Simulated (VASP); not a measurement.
# TeRh (P6_3mc) in VASP: further runs

The runs below take TeRh through single point, with r2SCAN.

Program: VASP 6.6.1. These are calculated values, not measurements. Logs are shortened: lines on timing, memory, paths and dates and some standing lists are left out, and cuts for length are marked.

### 1 The cell of the first run

It takes space group P6_3mc (No. 186, hexagonal). The conventional cell has a = 3.990 Å, b = 3.990 Å, c = 5.660 Å, α = 90.00°, β = 90.00°, γ = 120.00°. Within 3.5 Å of Te (site symmetry 3m) lie 6 Rh at 2.67 to 2.74 Å. Within 3.5 Å of Rh (site symmetry 3m) lie 6 Te at 2.67 to 2.74 Å and 2 Rh at 2.83 Å.

### 2 Single point, r2SCAN (all Te atoms moved +0.075 Å, as atom 1 along Cartesian [0 0 1])

Contents of POSCAR:

```
TeRh
1.0
    3.9899994106      0.0000000000      0.0000000000
   -1.9949997053      3.4554408507      0.0000000000
    0.0000000000      0.0000000000      5.6600000000
Te Rh
2 2
Direct
    0.3333333333      0.6666666667      0.2632508834
    0.6666666667      0.3333333333      0.7632508834
    0.0000000000      0.0000000000      0.0000000000
    0.0000000000      0.0000000000      0.5000000000
```

Contents of INCAR.step1:

```
SYSTEM = TeRh
PREC = Accurate ; ENCUT = 520
ISMEAR = 0 ; SIGMA = 0.15
LREAL = .False. ; LASPH = .True.
NELM = 80 ; NBANDS = 29
GGA = PE ; ALGO = Normal
EDIFF = 1E-4 ; LWAVE = .True.
LCHARG = .False.
```

Contents of INCAR.step2:

```
SYSTEM = TeRh
PREC = Accurate ; ENCUT = 520
EDIFF = 1E-6 ; ISMEAR = 0
SIGMA = 0.15 ; LREAL = .False.
LASPH = .True. ; NELM = 80
ALGO = Normal ; ISIF = 2
LWAVE = .False. ; LCHARG = .False.
METAGGA = R2SCAN ; LMIXTAU = .True.
NBANDS = 29 ; ISTART = 1
```

Contents of KPOINTS:

```
regular mesh
0
Gamma
  12 12 8
  0 0 0
```

Potentials or basis: VASP PAW PBE potentials, release 64 (Te, Rh_pv).

The run is started by

```bash
$ cat potpaw_PBE.64/Te/POTCAR potpaw_PBE.64/Rh_pv/POTCAR > POTCAR
$ cp INCAR.step1 INCAR
$ mpirun -np 1 vasp_std > vasp.out
$ cp INCAR.step2 INCAR
$ mpirun -np 1 vasp_std > vasp.out
```

OUTCAR:

```text
SYSTEM = TeRh
   PREC = Accurate
   ENCUT = 520
   EDIFF = 1E-6
   ISMEAR = 0
   LREAL = .False.
   LASPH = .True.
   NELM = 80
   ISIF = 2
   METAGGA = R2SCAN
   ISTART = 1

 ion  position               nearest neighbor table
   1  0.333  0.667  0.263-   4 2.67   4 2.67   4 2.67   3 2.74   3 2.74   3 2.74   2 3.65   2 3.65
                             2 3.65   2 3.65   2 3.65   2 3.65
   2  0.667  0.333  0.763-   3 2.67   3 2.67   3 2.67   4 2.74   4 2.74   4 2.74   1 3.65   1 3.65
                             1 3.65   1 3.65   1 3.65   1 3.65
   3  0.000  0.000  0.000-   2 2.67   2 2.67   2 2.67   1 2.74   1 2.74   1 2.74   4 2.83   4 2.83

   4  0.000  0.000  0.500-   1 2.67   1 2.67   1 2.67   2 2.74   2 2.74   2 2.74   3 2.83   3 2.83

  LATTYP: Found a hexagonal cell.
 ALAT       =     3.9899994106
 C/A-ratio  =     1.4185465755

  Lattice vectors:

 A1 = (   3.9899994106,   0.0000000000,   0.0000000000)
 A2 = (  -1.9949997053,   3.4554408507,   0.0000000000)
 A3 = (   0.0000000000,   0.0000000000,   5.6600000000)

Analysis of symmetry for initial positions (statically):
=====================================================================
 Subroutine PRICEL returns:
 Original cell was already a primitive cell.

 Routine SETGRP: Setting up the symmetry group for a
 hexagonal supercell.

 Subroutine GETGRP returns: Found 12 space group operations
 (whereof  6 operations were pure point group operations)
 out of a pool of 24 trial point group operations.

The static configuration has the point symmetry C_3v.
 The point group associated with its full space group is C_6v.

Analysis of symmetry for dynamics (positions and initial velocities):
=====================================================================
 Subroutine PRICEL returns:
 Original cell was already a primitive cell.

 Routine SETGRP: Setting up the symmetry group for a
 hexagonal supercell.

 Subroutine GETGRP returns: Found 12 space group operations
 (whereof  6 operations were pure point group operations)
 out of a pool of 24 trial point group operations.

The dynamic configuration has the point symmetry C_3v.
 The point group associated with its full space group is C_6v.

 Subroutine INISYM returns: Found 12 space group operations
 (whereof  6 operations are pure point group operations),
 and found     1 'primitive' translations

----------------------------------------------------------------------------------------

                                     Primitive cell
[... 95 lines left out ...]
   EDIFF  = 0.1E-05   stopping-criterion for ELM
   LREAL  =      F    real-space projection
   EDIFFG = 0.1E-04   stopping-criterion for IOM
   NSW    =      0    number of steps for IOM
   IBRION =     -1    ionic relax: 0-MD 1-quasi-New 2-CG
   NFREE  =      0    steps in history (QN), initial steepest desc. (CG)
   ISIF   =      2    stress and relaxation
   ISYM   =      2    0-nonsym 1-usesym 2-fastsym
   POTIM  = 0.5000    time-step for ionic-motion
   TEBEG  =    0.0;   TEEND  =   0.0 temperature during run
   PSTRESS=    0.0 pullay stress
   NELECT =      42.0000    total number of electrons
   NUPDOWN=      -1.0000    fix difference up-down
   EMIN   =  10.00;   EMAX   =-10.00  energy-range for DOS
   EFERMI =   0.00;   METHOD = LEGACY
   ISMEAR =     0;   SIGMA  =   0.15  broadening in eV -4-tet -1-fermi 0-gaus
   EFERMI_NEDOS =   21; number of points for ismear=-14 and -15
   IALGO  =     38    algorithm
   IMIX   =      4    mixing-type and parameters
     AMIX     =   0.40;   BMIX     =  1.00
     AMIX_MAG =   1.60;   BMIX_MAG =  1.00
  volume/ion in A,a.u.               =      19.51       131.65
  Fermi-wavevector in a.u.,A,eV,Ry     =   1.331661  2.516474 24.127498  1.773321
  Thomas-Fermi vector in A             =   2.460655
   LORBIT       =      0    0 simple, 1 ext, 2 COOP (PROOUT), +10 PAW based schemes
   METAGGA = R2SCAN    functional components
   LHFCALC =     F    Hartree Fock is set to
   AEXX    =    0.0000 exact exchange contribution
   IVDW    =     0    specifies the selected vdW correction
   LEPSILON=     F    determine dielectric tensor
   LRPA    =     F    only Hartree local field effects (RPA)
 non-spin polarized calculation
 Gauss-broadening in eV      SIGMA  =   0.15
  energy-cutoff  :      520.00
  volume of cell :       78.04
 maximum number of plane-waves:      2124
 NGX is ok and might be reduce to    30
   NGX = 15   NGY = 15   NGZ = 21

 number of electron      42.0000023 magnetization

 Free energy of the ion-electron system (eV)
  ---------------------------------------------------
  ext. energy  EPLUGINS =         0.00000000
  ---------------------------------------------------
  free energy    TOTEN  =      -100.46549266 eV

  energy without entropy =     -100.43667179  energy(sigma->0) =     -100.45108222

 E-fermi :  10.5537     XC(G=0): -12.4070

 val. band max:       10.5533310037   @ k =   0.1667   0.1667   0.1250
 cond. band min:      10.5651895964   @ k =   0.3333   0.0833   0.5000
 fundamental gap:      0.0118585927
 Fermi energy:        10.5536913718

 k-point     1 :       0.0000    0.0000    0.0000
  band No.  band energies     occupation
      1     -37.4381      2.00000
      2     -37.2628      2.00000
      3     -37.2628      2.00000
      4     -37.2355      2.00000
      5     -37.2355      2.00000
      6     -37.1772      2.00000
[... 757 lines left out ...]
     28      17.5309      0.00000
     29      18.8776      0.00000

 [... further k-points ...]

------------------------ aborting loop because EDIFF is reached ----------------------------------------

  FORCE on cell =-STRESS in cart. coord.  units (eV):
  Direction    XX          YY          ZZ          XY          YZ          ZX
  --------------------------------------------------------------------------------------
  -------------------------------------------------------------------------------------
  Total        1.8111635      1.8111635      1.8668265      0.0000000      0.0000000      0.0000000
  in kB       37.1856607     37.1856607     38.3284983      0.0000000      0.0000000      0.0000000
  external PRESSURE =      37.5666065 kB  Pullay stress =       0.0000000 kB

 VOLUME and BASIS-vectors are now :
 -----------------------------------------------------------------------------
  energy-cutoff  :      520.00
  volume of cell :       78.04
      direct lattice vectors                 reciprocal lattice vectors
     3.989999411  0.000000000  0.000000000     0.250626603  0.144699337  0.000000000
    -1.994999705  3.455440851  0.000000000     0.000000000  0.289398674  0.000000000
     0.000000000  0.000000000  5.660000000     0.000000000  0.000000000  0.176678445

 POSITION                                       TOTAL-FORCE (eV/Angst)
 -----------------------------------------------------------------------------------
     -0.00000      2.30363      1.49000        -0.000000     -0.000000     -0.285920
      1.99500      1.15181      4.32000        -0.000000      0.000000     -0.285920
      0.00000      0.00000      0.00000         0.000000      0.000000      0.285920
      0.00000      0.00000      2.83000         0.000000      0.000000      0.285920
 -----------------------------------------------------------------------------------
    total drift:                                0.000000     -0.000000      0.000029

  FREE ENERGIE OF THE ION-ELECTRON SYSTEM (eV)
  ---------------------------------------------------
  free  energy   TOTEN  =      -100.4654926574 eV

  energy  without entropy=     -100.4366717875  energy(sigma->0) =     -100.45108222
```

OUTCAR.step1:

```text
SYSTEM = TeRh
   PREC = Accurate
   ENCUT = 520
   ISMEAR = 0
   LREAL = .False.
   LASPH = .True.
   NELM = 80
[... 1002 lines left out ...]
      1.99500      1.15181      4.32000         0.000000      0.000000     -0.283781
      0.00000      0.00000      0.00000        -0.000000      0.000000      0.283781
      0.00000      0.00000      2.83000         0.000000     -0.000000      0.283781
 -----------------------------------------------------------------------------------
    total drift:                                0.000000     -0.000000      0.000117

  FREE ENERGIE OF THE ION-ELECTRON SYSTEM (eV)
  ---------------------------------------------------
  free  energy   TOTEN  =       -21.9457710550 eV

  energy  without entropy=      -21.9151092451  energy(sigma->0) =      -21.93044015
```

OSZICAR.step1:

```text
N       E                     dE             d eps       ncg     rms          rms(c)
DAV:   1     0.378018833563E+03    0.37802E+03   -0.23285E+04  6110   0.141E+03
DAV:   2    -0.774424523733E+01   -0.38576E+03   -0.37560E+03  6067   0.390E+02
DAV:   3    -0.219793487308E+02   -0.14235E+02   -0.13978E+02  6450   0.749E+01
DAV:   4    -0.221942362476E+02   -0.21489E+00   -0.21451E+00  6164   0.907E+00
DAV:   5    -0.221990161828E+02   -0.47799E-02   -0.47797E-02  6309   0.136E+00    0.147E+01
DAV:   6    -0.220056588707E+02    0.19336E+00   -0.21441E-01  6000   0.366E+00    0.820E+00
DAV:   7    -0.219553675727E+02    0.50291E-01   -0.17163E-01  5680   0.214E+00    0.120E+00
DAV:   8    -0.219463857008E+02    0.89819E-02   -0.47617E-02  5895   0.171E+00    0.967E-01
DAV:   9    -0.219463012316E+02    0.84469E-04   -0.18427E-03  6330   0.224E-01    0.754E-01
DAV:  10    -0.219458289538E+02    0.47228E-03   -0.35209E-03  5785   0.460E-01    0.196E-01
DAV:  11    -0.219457710550E+02    0.57899E-04   -0.14280E-04  3771   0.963E-02
   1 F= -.21945771E+02 E0= -.21930440E+02  d E =-.306618E-01
```

Wall time 5.2 min (1 thread of AMD EPYC 9R45 (Zen 5), shared host); peak memory 0.3 GiB.

Results:

```
Free energy            : -100.4655 eV
Pressure               : 3.8 GPa
Largest force          : 0.286 eV/Å
Band gap on the k mesh : zero (bands 21 and 22 overlap by 2.99 eV)
```

Forces on the atoms (eV/Å):
```
Te   0.000  0.000 -0.286
Te   0.000  0.000 -0.286
Rh   0.000  0.000  0.286
Rh   0.000  0.000  0.286
```

Stress tensor (GPa, compression positive):
```
3.72 0.00 0.00
0.00 3.72 0.00
0.00 0.00 3.83
```

Levels at points of the mesh, in eV from the Fermi level:
```
           k point  band 19  band 20  band 21  band 22  band 23  band 24
(0.00, 0.00, 0.00)    -1.09    -1.09     0.33     0.83     2.85     3.15
(0.50, 0.00, 0.00)    -1.81    -1.47    -1.46    -0.26     1.99     3.32
(0.00, 0.00, 0.50)    -1.40    -1.40     1.73     1.73     1.73     1.73
(0.50, 0.00, 0.50)    -2.04    -2.04     0.22     0.22     1.57     1.57
```

Caveat: the cell differs from its parent crystal (all Te atoms moved +0.075 Å, as atom 1 along Cartesian [0 0 1]); the cell stands under pressure; the PAW data sets were made with another functional, which shifts forces and pressure a little; spin-orbit coupling is left out, which moves the levels of the heavy elements.

### 3 Single point, r2SCAN (all Te atoms moved +0.025 Å, as atom 1 along Cartesian [0 0 1])

POSCAR: that of step 2 with these lines changed.

```diff
@@ -8,4 +8,4 @@
 Direct
-    0.3333333333      0.6666666667      0.2632508834
-    0.6666666667      0.3333333333      0.7632508834
+    0.3333333333      0.6666666667      0.2544169611
+    0.6666666667      0.3333333333      0.7544169611
     0.0000000000      0.0000000000      0.0000000000
```

Contents of INCAR.step1:

```
SYSTEM = TeRh
PREC = Accurate ; ENCUT = 520
ISMEAR = 0 ; SIGMA = 0.15
LREAL = .FALSE. ; LASPH = .TRUE.
NELM = 80 ; NBANDS = 29
GGA = PE ; ALGO = Normal
EDIFF = 1E-4 ; LWAVE = .TRUE.
LCHARG = .FALSE.
```

Contents of INCAR.step2:

```
SYSTEM = TeRh
PREC = Accurate ; ENCUT = 520
EDIFF = 1E-6 ; ISMEAR = 0
SIGMA = 0.15 ; LREAL = .FALSE.
LASPH = .TRUE. ; NELM = 80
ALGO = Normal ; ISIF = 2
LWAVE = .FALSE. ; LCHARG = .FALSE.
METAGGA = R2SCAN ; LMIXTAU = .TRUE.
NBANDS = 29 ; ISTART = 1
```

Contents of KPOINTS:

```
regular mesh
0
G
  12 12 8
  0 0 0
```

Potentials or basis: VASP PAW PBE potentials, release 64 (Te, Rh_pv).

The run is started by

```bash
$ cat potpaw_PBE.64/Te/POTCAR potpaw_PBE.64/Rh_pv/POTCAR > POTCAR
$ cp INCAR.step1 INCAR
$ mpirun -np 1 vasp_std > vasp.out
$ cp INCAR.step2 INCAR
$ mpirun -np 1 vasp_std > vasp.out
```

It took 5.6 min on 1 thread of AMD EPYC 9R45 (Zen 5), shared host; peak memory 0.3 GiB.

The run converged. Its results:

- Free energy: -100.4846 eV
- Pressure: 3.5 GPa
- Largest force: 0.096 eV/Å
- Band gap on the k mesh: zero (bands 21 and 22 overlap by 2.99 eV)

Forces on the atoms (eV/Å):
```
Te   0.000  0.000 -0.096
Te   0.000  0.000 -0.096
Rh   0.000  0.000  0.096
Rh   0.000  0.000  0.096
```

Stress tensor (GPa, compression positive):
```
3.48 0.00 0.00
0.00 3.48 0.00
0.00 0.00 3.69
```

Levels at points of the mesh, in eV from the Fermi level:
```
           k point  band 17  band 18  band 19  band 20  band 21  band 22  band 23  band 24  band 25  band 26
(0.00, 0.00, 0.00)    -1.48    -1.48    -1.15    -1.15     0.32     0.83     2.85     3.15     3.15     5.25
(0.50, 0.00, 0.00)    -2.45    -2.17    -1.81    -1.46    -1.46    -0.25     2.01     3.36     4.51     5.10
(0.00, 0.00, 0.50)    -2.73    -2.73    -1.41    -1.41     1.72     1.72     1.72     1.72     5.34     5.34
(0.50, 0.00, 0.50)    -2.20    -2.20    -2.03    -2.03     0.23     0.23     1.60     1.60     3.88     3.88
```

Caveat: the cell differs from its parent crystal (all Te atoms moved +0.025 Å, as atom 1 along Cartesian [0 0 1]); the cell stands under pressure; the PAW data sets were made with another functional, which shifts forces and pressure a little; spin-orbit coupling is left out, which moves the levels of the heavy elements.

The gap in the log of VASP goes by the Fermi energy; the results here count the filled bands.